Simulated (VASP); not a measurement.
Si: single point with LDA

Crystal: Si.

```
Si
1.0
    -1.60493    1.60493    1.30249
     1.60493   -1.60493    1.30249
     1.60493    1.60493   -1.30249
Si
1
Direct
  0.00000 0.00000 0.00000
```

```json
{
  "Program": "VASP 6.6.1",
  "Task": "single point",
  "Functional": "LDA",
  "Potentials or basis": "VASP PAW LDA potentials, release 64 (Si)",
  "Cutoff": "520 eV",
  "k mesh": "13 × 13 × 13",
  "Occupations": "fermi-dirac, width 0.05 eV",
  "Spin": "no spin polarisation",
  "Dipole correction": "no",
  "Further INCAR settings": "ALGO = Normal; EDIFF = 1e-06; NBANDS = 8"
}
```

The pressure is 4.2 GPa and the band gap on the k mesh is zero (band 2 reaches 21.07 eV, above the bottom of band 3 at 7.43 eV).

Stress tensor (GPa, compression positive):
```
5.24 0.00 0.00
0.00 5.24 0.00
0.00 0.00 2.13
```

Levels at points of the mesh, in eV from the Fermi level:
```tsv
k point	band 1	band 2	band 3	band 4	band 5
(0.00, 0.00, 0.00)	-15.05	9.69	10.48	10.48	13.19
```

Run time: 25 s on 1 thread of AMD EPYC 7R43 64-Core Processor (Zen 3), with other jobs on the host, peak memory 0.09 GiB.
